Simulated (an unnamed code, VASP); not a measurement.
**CdO (Monteponite): VASP beside the unnamed code**

Wanted: the spread between two codes on one cell, functional and k mesh. The cell is taken from a series of VASP runs on this material, whose earlier steps may have relaxed, scaled or displaced it; both programs get it as it stands.

Main program and level: unnamed code; plane waves, with VASP 6.6.1 beside it; zone-centre phonons at PBEsol.

### Step 1. The structure

Symmetry: Fm-3m, No. 225, cubic system. Conventional cell: a = 4.706 Å, b = 4.706 Å, c = 4.706 Å, α = 90.00°, β = 90.00°, γ = 90.00°. Nearest to Cd lie 6 O at 2.35 Å. Nearest to O lie 6 Cd at 2.35 Å. Farther neighbours and most contacts between anions are not listed.

As a file:

```cif
data_structure
_symmetry_space_group_name_H-M 'Fm-3m'
_symmetry_Int_Tables_number 225
_cell_length_a 4.7059
_cell_length_b 4.7059
_cell_length_c 4.7059
_cell_angle_alpha 90.000
_cell_angle_beta 90.000
_cell_angle_gamma 90.000
_cell_volume 104.22
loop_
_atom_site_label
_atom_site_type_symbol
_atom_site_symmetry_multiplicity
_atom_site_Wyckoff_symbol
_atom_site_fract_x
_atom_site_fract_y
_atom_site_fract_z
_atom_site_occupancy
Cd1 Cd 4 a 0.00000 0.00000 0.00000 1
O1 O 4 b 0.50000 0.00000 0.00000 1
```

### Step 2. VASP: zone-centre phonons, PBEsol

Second derivatives magnify differences that forces hide, and they need a tight electronic threshold.

Lines of VASP's logs that name or quote its potential files are left out.

File INCAR:

```
SYSTEM = CdO
PREC = Accurate
ENCUT = 560
EDIFF = 1E-08
NELM = 100
ISMEAR = 0
SIGMA = 0.05
LREAL = .FALSE.
ALGO = Normal
GGA = PS
NBANDS = 15
LORBIT = 11
LWAVE = .FALSE.
LCHARG = .FALSE.
KPAR = 4
IBRION = 8
ISIF = 2
```

File POSCAR:

```
CdO
1.0
    0.0000000000      2.3529552791      2.3529552791
    2.3529552791      0.0000000000      2.3529552791
    2.3529552791      2.3529552791      0.0000000000
Cd O
1 1
Direct
    0.0000000000      0.0000000000      0.0000000000
    0.5000000000      0.5000000000      0.5000000000
```

File KPOINTS:

```
Automatic mesh
0
Gamma
16 16 16
0 0 0
```

PAW data sets: Cd and O (PBE family, release 64).

Run with:

```sh
$ mpirun -np 4 vasp_std
```

Numbers of over 12 decimals in the logs are rounded to 6 here.

What it wrote:

```text
[banner, memory and clock lines left out]
running    4 mpi-ranks, on    1 nodes
 distrk:  each k-point on    1 cores,    4 groups
 distr:  one band on    1 cores,    1 groups

 POSCAR found type information on POSCAR CdO
 POSCAR found :  2 types and       2 ions
|                                                                             |
|               ----> ADVICE to this user running VASP <----                  |
|                                                                             |
|     You enforced a specific xc type in the INCAR file but a different       |
|     [... a line on the potential file left out ...]
|     I HOPE YOU KNOW WHAT YOU ARE DOING!                                     |
|                                                                             |

 LDA part: xc-table for (Slater+PW92), standard interpolation
 POSCAR, INCAR and KPOINTS ok, starting setup
 FFT: planning ... GRIDC
 FFT: planning ... GRID_SOFT
 FFT: planning ... GRID
 WAVECAR not read
 entering main loop
       N       E                     dE             d eps       ncg     rms          rms(c)
DAV:   1     0.117199585307E+03    0.11720E+03   -0.10990E+04  4621   0.130E+03
DAV:   2    -0.641334167921E+01   -0.12361E+03   -0.11328E+03  4868   0.305E+02
DAV:   3    -0.100659376472E+02   -0.36526E+01   -0.36440E+01  5099   0.577E+01
DAV:   4    -0.100753338949E+02   -0.93962E-02   -0.93960E-02  5316   0.286E+00
DAV:   5    -0.100753597902E+02   -0.25895E-04   -0.25895E-04  5358   0.137E-01    0.989E+00
DAV:   6    -0.857776677936E+01    0.14976E+01   -0.44347E+00  6014   0.382E+01    0.896E+00
DAV:   7    -0.852915590180E+01    0.48611E-01   -0.59376E-01  4504   0.783E+00    0.470E+00
DAV:   8    -0.850817426581E+01    0.20982E-01   -0.10937E-01  4504   0.300E+00    0.640E-01
DAV:   9    -0.850439287178E+01    0.37814E-02   -0.77823E-03  5050   0.915E-01    0.132E-01
DAV:  10    -0.850436210472E+01    0.30767E-04   -0.10438E-03  4602   0.323E-01    0.538E-02
DAV:  11    -0.850438643014E+01   -0.24325E-04   -0.51017E-05  5330   0.712E-02    0.132E-02
DAV:  12    -0.850438365619E+01    0.27740E-05   -0.75044E-06  5094   0.344E-02    0.340E-03
DAV:  13    -0.850438357175E+01    0.84439E-07   -0.36888E-07  5029   0.689E-03    0.121E-03
DAV:  14    -0.850438351113E+01    0.60614E-07   -0.65278E-08  5232   0.251E-03    0.451E-04
DAV:  15    -0.850438350873E+01    0.23997E-08   -0.18736E-09  2651   0.435E-04
   1 F= -.85043835E+01 E0= -.85042695E+01  d E =-.228102E-03
 Linear response reoptimize wavefunctions to high precision
DAV:   1    -0.850438350938E+01   -0.64801E-09   -0.20883E-10  2896   0.139E-04
DAV:   2    -0.850438350938E+01    0.18190E-11   -0.11232E-11  2532   0.308E-05
 Linear response DOF=           2
 Linear response progress:
  Degree of freedom:   1/  2
       N       E                     dE             d eps       ncg     rms          rms(c)
RMM:   1    -0.428352811521E+00   -0.42835E+00   -0.20396E-01 15981   0.349E+00
RMM:   2    -0.427117964824E+00    0.12348E-02   -0.33079E-03 15864   0.434E-01    0.937E-02
RMM:   3    -0.426484806354E+00    0.63316E-03   -0.10475E-04 17575   0.749E-02    0.478E-02
RMM:   4    -0.425872715171E+00    0.61209E-03   -0.60042E-05 17284   0.578E-02    0.105E-02
RMM:   5    -0.425744304817E+00    0.12841E-03   -0.86566E-07 16033   0.905E-03    0.250E-03
RMM:   6    -0.425749654523E+00   -0.53497E-05   -0.11910E-07 17199   0.256E-03    0.509E-04
RMM:   7    -0.425752907696E+00   -0.32532E-05   -0.13495E-09 17850   0.566E-04    0.131E-04
RMM:   8    -0.425752783907E+00    0.12379E-06   -0.61775E-10 18029   0.904E-05    0.667E-05
RMM:   9    -0.425752591810E+00    0.19210E-06    0.26149E-10 18097   0.440E-05    0.254E-05
RMM:  10    -0.425752417648E+00    0.17416E-06    0.29498E-10 17947   0.285E-05    0.792E-06
RMM:  11    -0.425752440538E+00   -0.22889E-07    0.51708E-10 17540   0.137E-05    0.337E-07
RMM:  12    -0.425752441380E+00   -0.84216E-09    0.13364E-09 11195   0.579E-06    0.154E-07
 first order change of Fermi-energy  -0.43258E-03
 force on displaced ion       1 direction 1 :  -3.491   0.000   0.000
 Linear response progress:
  Degree of freedom:   2/  2
       N       E                     dE             d eps       ncg     rms          rms(c)
RMM:   1    -0.358245999421E+00   -0.35825E+00    0.34163E-01 20527   0.357E+00
RMM:   2    -0.356521440331E+00    0.17246E-02   -0.20645E-03 15757   0.411E-01    0.912E-02
RMM:   3    -0.357333348184E+00   -0.81191E-03   -0.15323E-04 15738   0.868E-02    0.516E-02
RMM:   4    -0.358412410688E+00   -0.10791E-02   -0.15118E-04 15756   0.863E-02    0.129E-02
RMM:   5    -0.358392283907E+00    0.20127E-04   -0.33126E-06 17037   0.164E-02    0.214E-03
RMM:   6    -0.358387140553E+00    0.51434E-05   -0.36675E-08 17423   0.141E-03    0.137E-03
RMM:   7    -0.358383028265E+00    0.41123E-05   -0.66307E-09 17117   0.722E-04    0.126E-04
RMM:   8    -0.358382859347E+00    0.16892E-06   -0.84391E-10 17492   0.122E-04    0.506E-05
RMM:   9    -0.358382328365E+00    0.53098E-06    0.64447E-11 17530   0.715E-05    0.161E-05
RMM:  10    -0.358382166851E+00    0.16151E-06    0.95845E-11 16979   0.267E-05    0.648E-06
RMM:  11    -0.358382176586E+00   -0.97347E-08    0.52679E-11 14911   0.929E-06    0.589E-07
 first order change of Fermi-energy   0.17879E-02
 force on displaced ion       2 direction 1 :  -3.491   0.000   0.000
 Linear response finished
```

Hardware: 4 MPI ranks of Intel Xeon Platinum 8488C (Sapphire Rapids), shared host.

From OUTCAR (step 2):

```text
ion  position               nearest neighbor table
   1  0.000  0.000  0.000-   2 2.35   2 2.35   2 2.35   2 2.35   2 2.35   2 2.35
   2  0.500  0.500  0.500-   1 2.35   1 2.35   1 2.35   1 2.35   1 2.35   1 2.35

  LATTYP: Found a face centered cubic cell.
 ALAT       =     4.7059105582

 Subroutine GETGRP returns: Found 48 space group operations
 (whereof 48 operations were pure point group operations)

The static configuration has the point symmetry O_h .

 Found    145 irreducible k-points:

   k-points           NKPTS =    145   k-points in BZ     NKDIM =    145   number of bands    NBANDS=     15

   dimension x,y,z NGX =    28 NGY =   28 NGZ =   28
   dimension x,y,z NGXF=    56 NGYF=   56 NGZF=   56

   ENCUT  =  560.0 eV  41.16 Ry    6.42 a.u.   6.42  6.42  6.42*2*pi/ulx,y,z

   NELECT =      18.0000    total number of electrons

 k-points in reciprocal lattice and weights: Automatic mesh
   0.00000000  0.00000000  0.00000000       0.000
   0.06250000  0.00000000  0.00000000       0.002
   0.12500000  0.00000000  0.00000000       0.002
   0.18750000  0.00000000  0.00000000       0.002
   0.25000000  0.00000000  0.00000000       0.002
   0.31250000  0.00000000  0.00000000       0.002
   0.37500000  0.00000000  0.00000000       0.002
   0.43750000  0.00000000  0.00000000       0.002
   0.50000000  0.00000000  0.00000000       0.001
[...]
-0.31250000  0.50000000  0.18750000       0.003
  -0.25000000  0.50000000  0.25000000       0.001

 average (electrostatic) potential at core
       1 -37.6199       2 -72.0603

  Total        0.0049327      0.0049327      0.0049327      0.0000000      0.0000000     -0.0000000
  in kB        0.3033355      0.3033355      0.3033355      0.0000000      0.0000000     -0.0000000
  external PRESSURE =       0.3033355 kB  Pullay stress =       0.0000000 kB

  energy-cutoff  :      560.00
  volume of cell :       26.05
      direct lattice vectors                 reciprocal lattice vectors
     0.000000000  2.352955279  2.352955279    -0.212498726  0.212498726  0.212498726
     2.352955279  0.000000000  2.352955279     0.212498726 -0.212498726  0.212498726
     2.352955279  2.352955279  0.000000000     0.212498726  0.212498726 -0.212498726

 POSITION                                       TOTAL-FORCE (eV/Angst)
 -----------------------------------------------------------------------------------
      0.00000      0.00000      0.00000         0.000000     -0.000000     -0.000000
      2.35296      2.35296      2.35296        -0.000000      0.000000      0.000000
 -----------------------------------------------------------------------------------
    total drift:                                0.000000      0.000000      0.000000

 Eigenvectors and eigenvalues of the dynamical matrix
 ----------------------------------------------------

   1 f  =    7.805037 THz    49.040495 2PiTHz  260.348014 cm-1    32.279025 meV
             X         Y         Z           dx          dy          dz
      0.000000  0.000000  0.000000     0.000000    0.352984    0.000000
      2.352955  2.352955  2.352955     0.000000   -0.935629    0.000000

   2 f  =    7.805037 THz    49.040495 2PiTHz  260.348014 cm-1    32.279025 meV
             X         Y         Z           dx          dy          dz
      0.000000  0.000000  0.000000    -0.352984    0.000000    0.000000
      2.352955  2.352955  2.352955     0.935629    0.000000    0.000000

   3 f  =    7.805037 THz    49.040495 2PiTHz  260.348014 cm-1    32.279025 meV
             X         Y         Z           dx          dy          dz
      0.000000  0.000000  0.000000     0.000000    0.000000   -0.352984
      2.352955  2.352955  2.352955     0.000000    0.000000    0.935629

   4 f/i=    0.000027 THz     0.000172 2PiTHz    0.000911 cm-1     0.000113 meV
             X         Y         Z           dx          dy          dz
      0.000000  0.000000  0.000000     0.000000   -0.935629    0.000000
      2.352955  2.352955  2.352955     0.000000   -0.352984    0.000000

   5 f/i=    0.000027 THz     0.000172 2PiTHz    0.000911 cm-1     0.000113 meV
             X         Y         Z           dx          dy          dz
      0.000000  0.000000  0.000000     0.935629    0.000000    0.000000
      2.352955  2.352955  2.352955     0.352984    0.000000    0.000000

   6 f/i=    0.000027 THz     0.000172 2PiTHz    0.000911 cm-1     0.000113 meV
             X         Y         Z           dx          dy          dz
      0.000000  0.000000  0.000000     0.000000    0.000000    0.935629
      2.352955  2.352955  2.352955     0.000000    0.000000    0.352984

 ELASTIC MODULI CONTR FROM IONIC RELAXATION (kBar)
 Direction    XX          YY          ZZ          XY          YZ          ZX
 --------------------------------------------------------------------------------
 XX           0.0000      0.0000      0.0000      0.0000      0.0000      0.0000
 YY           0.0000      0.0000      0.0000      0.0000      0.0000      0.0000
 ZZ           0.0000      0.0000      0.0000      0.0000      0.0000      0.0000
 XY           0.0000      0.0000      0.0000      0.0000      0.0000      0.0000
 YZ           0.0000      0.0000      0.0000      0.0000      0.0000      0.0000
 ZX           0.0000      0.0000      0.0000      0.0000      0.0000      0.0000
 --------------------------------------------------------------------------------
```

### Step 3. The unnamed code: zone-centre phonons, PBEsol

The unnamed code runs on its default PAW (the set named soft_2) files.

The same cell, functional, mesh and smearing now go to the unnamed code, which takes its cutoff from its data sets.

File input.yaml:

```yaml
crystal:
  lattice:
    - [0.0, 2.3529552791, 2.3529552791]
    - [2.3529552791, 0.0, 2.3529552791]
    - [2.3529552791, 2.3529552791, 0.0]
  atoms:
    - { symbol: Cd, position: [0.0, 0.0, 0.0] }
    - { symbol: O, position: [0.5, 0.5, 0.5] }
hamiltonian:
  xc: pbesol
  pseudopotentials: { kind: paw }
kpoints:
  mp_grid: { grid: [16, 16, 16] }
scf:
  occupations: { method: gaussian, width: 0.05 }
phonons:
  method: dfpt
  qpoints: [[0, 0, 0]]
```

Run with:

```sh
$ dft run input.yaml --threads 4 --pin off --max-ram 9216MiB --backend cpu --events-out ev --progress --plain --runs-dir out
```

What it wrote:

```text
Engine: dft, aarch64-unknown-linux-gnu
Pseudopotentials: kind: paw
Pseudopotential: Cd, paw, valence charge 20, recommended cutoff 420 eV (normal), Cd.paw
Pseudopotential: O, paw, valence charge 6, recommended cutoff 420 eV (normal), O.paw
Functional definition: PBEsol
  exchange = pbesol_x
  correlation = pbesol_c
Crystal: 2 atoms, lattice volume = 26.054 Å³
Basis set: ecut = 420 eV, 531 PW (Γ), exchange–correlation on 48×48×48 points (8 copies of the dense FFT grid, shifted against one another)
Bands: 17, of which v1, the nominal top of the filled ones, is band 13 counted from 1 (12 counted from 0)
Symmetry: 48 space group operations
k-points: 349 of 4096 (irreducible under 8 space group operations, time reversal used)
Non-local potential: Cd, projectors of the file, l = 0: 3, l = 1: 2, l = 2: 2, l = 3: 1
Non-local potential: O, projectors of the file, l = 0: 2, l = 1: 2, l = 2: 1
PAW form: soft (Blöchl's): semilocal exchange-correlation on the pseudo side does not see the compensation charge
PAW frozen core: Cd, regenerated for the run's functional, and the local potential with it (the file was generated under x = pbe(κ = 0.804, μ = 0.219515), c = pbe(β = 0.066725))
PAW frozen core: O, regenerated for the run's functional, and the local potential with it (the file was generated under x = pbe(κ = 0.804, μ = 0.219515), c = pbe(β = 0.066725))
PAW one-centre angular grid: Cd, 590 points (default); XC on 64 Gauss nodes
PAW one-centre angular grid: O, 110 points (default); XC on 64 Gauss nodes
Initial density: superposition of atomic densities (neutral atoms: chi_scale 0, normalization atom), corrected by the library's trained network
Initial wavefunctions: pseudopotential atomic-orbital guess
Functional: x = pbesol(κ = 0.804, μ = 0.123457), c = pbesol(β = 0.046)
SCF iter   1: F=—  HF=-8744.498239 eV  |F-HF|=—  |Δ(HF+E_count)|=         —  Δρ=1.63e-2  dr2=5.93e-2  ethr=1.77e-3  ⟨swp⟩=5.2  Hψ=26847  notcnv=0
preconditioner: auto → none  [insulator: Δε(μ)=0.096 eV  Ē_g=15.207 eV  σ=0.050 eV  W_gap=0.65  n_scr=14 (ndim 8)  ℏωp=30.9 eV  f_vac=0.002  D(μ)=0.20/eV (n_scr^D=0)  ε∞_Penn≈5.1]
SCF iter   2: F=—  HF=-8744.484749 eV  |F-HF|=—  |Δ(HF+E_count)|=   1.35e-2  Δρ=5.26e-3  dr2=7.45e-3  ethr=2.28e-4  ⟨swp⟩=2.0  Hψ=10097  notcnv=0
SCF iter   3: F=—  HF=-8744.483116 eV  |F-HF|=—  |Δ(HF+E_count)|=   1.63e-3  Δρ=9.65e-4  dr2=1.44e-4  ethr=2.87e-5  ⟨swp⟩=2.0  Hψ=7939  notcnv=0
SCF iter   4: F=—  HF=-8744.483074 eV  |F-HF|=—  |Δ(HF+E_count)|=   4.15e-5  Δρ=2.94e-4  dr2=9.76e-6  ethr=5.54e-7  ⟨swp⟩=2.5  Hψ=10450  notcnv=0
SCF iter   5: F=—  HF=-8744.483054 eV  |F-HF|=—  |Δ(HF+E_count)|=   2.02e-5  Δρ=2.65e-5  dr2=1.52e-7  ethr=3.75e-8  ⟨swp⟩=2.3  Hψ=9243  notcnv=0
SCF iter   6: F=—  HF=-8744.483064 eV  |F-HF|=—  |Δ(HF+E_count)|=   9.62e-6  Δρ=2.40e-6  dr2=4.85e-10  ethr=5.83e-10  ⟨swp⟩=2.1  Hψ=9070  notcnv=0
SCF iter   7: F=-8744.483064 eV  HF=-8744.483064 eV  |F-HF|=3.64e-12  |Δ(HF+E_count)|=  3.20e-10  Δρ=1.15e-7  dr2=8.25e-13  ethr=1.00e-12  ⟨swp⟩=3.2  Hψ=25575  notcnv=0
SCF 1 converged in 7 iterations: F = -8744.483064 eV  dr2 = 8.25e-13
  greatest PAW one-centre occupation: 1.000 electrons in one spin orbital (limit 2), on the Cd atom at site 0 (counted from 0), in its partial waves of l = 0
DFPT response loops at Γ: preconditioner auto → Kerker (q_TF=auto, 2.727 Å⁻¹) (partly filled bands, converged f_vac=0.000); β = 1.00, the filter's whole step (`scf.mixing.beta` (0.50) is not read by the response loops under this deck's `scf.mixing.preconditioner`; to damp them name `kerker` or `kerker_dos`, under which they read `scf.mixing.beta`, and type it under 1.00, their step now; both keys bind the ground state too); Broyden in place of MSR1
SCF converged after 7 iterations
Free energy (F): -8744.483064 eV
Harris-Foulkes:  -8744.483064 eV  (|F-HF|=3.64e-12)
Internal energy: -8744.482847 eV  (E = F + TS)
E sigma→0 (E₀):  -8744.482955 eV
Entropy (-TS):   -0.000217 eV (-0.108 meV/atom)
Fermi energy:    12.477395 eV
--- Per-component energies (eV) ---
  E_band       = -356.704486
  E_kinetic    = 678.569931
  E_local      = -3042.603618  (includes V_loc(G=0)·N_el)
  E_nonlocal   = 87.204687
  E_hartree    = 1405.968770
  E_xc         = -247.706485
  E_vxc        = -313.767978  (∫ρ·V_xc dr)
  E_paw        = -4167.781926  (= ΣΔE_a)
  E_vpaw       = -578.047411  (= ΣTr[D̂ρ^β])
  E_aug_tail   = 0.002375  (compensation charges beyond the density's cutoff)
  E_ewald      = -3458.513829
  E_core_change = 0.377248  (= ΣΔE_core)
  E_smearing   = -0.000217  (= −TS)
  E_closure    = 0.000000  (closes the sum)
  Σ components = -8744.483064   (vs F -8744.483064, Δ=0.00e0)
--- Band table (eV; the first three rows and the last of 349) ---
  k-point 0: bands = [... 9 lower, 6.1021, 11.0739, 11.0739, 11.0739, 11.9274, 26.7483, 29.3073, 29.3073]
  k-point 1: bands = [... 9 lower, 6.0712, 10.5845, 11.1312, 11.1312, 12.4735, 26.3470, 28.7366, 28.9301]
  k-point 2: bands = [... 9 lower, 6.0138, 9.9158, 11.2910, 11.2910, 13.3169, 25.2217, 28.0887, 28.0887]
  k-point 348: bands = [... 9 lower, 6.7012, 9.4328, 9.4328, 10.5564, 18.3566, 21.2186, 21.2186, 23.0447]
--- Phonons (Γ-DFPT): 2 representative perturbations + reference, on 349 of 4096 k-points (Σ response iterations 8) ---
  k mesh reduced under 8 symmetry operations, with k and −k counted as one. Each operation leaves every solved perturbation unchanged. A smaller set is not used because it would not reduce the number of displacements times k-points to solve
  ASR residual: 5.712e-5 → 0.000e0 eV/Å²; symmetrization residual: 9.182e-7 eV/Å²
  ASR residual per site (eV/Å²): 1.31e-5 5.71e-5
  Γ frequencies (cm⁻¹): 0.00 0.00 0.00 244.32 244.32 244.32
  non-analytic LO–TO correction: not included (Born effective charges unavailable; polar crystals: no LO–TO splitting at Γ)
--- Phonons (arbitrary-q DFPT): 1 explicit q-point ---
  q = [0, 0, 0] (of the zone-centre solve; hermiticity 5.97e-7, symmetrization 1.57e-12): -0.00 0.00 0.00 244.32 244.32 244.32
  sum rule: each row above includes the acoustic sum rule's correction from the zone centre's row sums; it moved no ω² by more than (0.99 cm⁻¹)²
```

The job ended after 11 s (4 threads of Arm Neoverse V1, shared host; peak memory 0.67 GiB).

### Step 4. Differences

Known differences besides the potentials themselves: the data sets hold 26 valence electrons in the unnamed code (default PAW (the set named soft_2) files) and 18 in VASP; the cutoff is 420 eV in the unnamed code and 560 eV in VASP; the unnamed code makes its cores anew for this functional, VASP keeps those of its PBE data sets; VASP leaves aspherical gradient terms in its spheres out (LASPH is not set), the unnamed code keeps them. Total energies have different zeros and are not compared.

Compared:

```csv
quantity,unnamed code,VASP,difference
optical mode 1 to 3 (cm⁻¹),244.3,260.3,-6.16 %
```

Modes are paired by rising frequency and degeneracy, not by their patterns, so a pair may still set unlike modes beside each other.

### Step 5. What the set-up changes

Further runs change the set-up of one program: the unnamed code's method, potentials or start, or VASP's data sets, cutoff or form of LDA. The table gives the unnamed code less VASP for each quantity, since a change that brings one quantity closer may part another.

```csv
run,optical mode 1 to 3 (%)
as above,-6.2
cores kept as stored,-6.1
The unnamed code's all-electron LAPW method,-5.6
The unnamed code's larger PAW set (cutoff 900 eV),-5.6
norm-conserving potentials (cutoff 1388 eV),-5.5
```

Wall times of the further runs, in the table's order: the unnamed code 11 s, the unnamed code 65 s, the unnamed code 31 s and the unnamed code 61 s, on 4 threads of Arm Neoverse V1, shared host.

### Step 6. What came out

- r.m.s. difference of the optical zone-centre modes, each program's sorted by frequency (zone-centre phonons, PBEsol): 16 cm⁻¹
- difference in optical mode 1 to 3 (zone-centre phonons, PBEsol): -6.2 %

The r.m.s. difference of the optical zone-centre modes, each program's sorted by frequency is 16 cm⁻¹ (zone-centre phonons, PBEsol). Among the rows given in per cent, the largest difference of the zone-centre phonons, PBEsol pair is in optical mode 1 to 3, -6.2 %. For zone-centre phonons, PBEsol, no further run moves any of the tabulated differences by more than a quarter of its size. How closely two codes agree says nothing of how well the functional describes the real material.

[Lines on the potential files, build, host, timing and source positions are cut from VASP's logs without a mark.]

[Logs are printed without paths, hosts, clocks, repeated set-up lines and the standing remarks that a program may print on its own settings, such as how far it seeks lower states.]

[Hosts, paths, dates, database ids (printed as entryN), source tags and the programs' standing remarks are cut or masked in the printed files.]
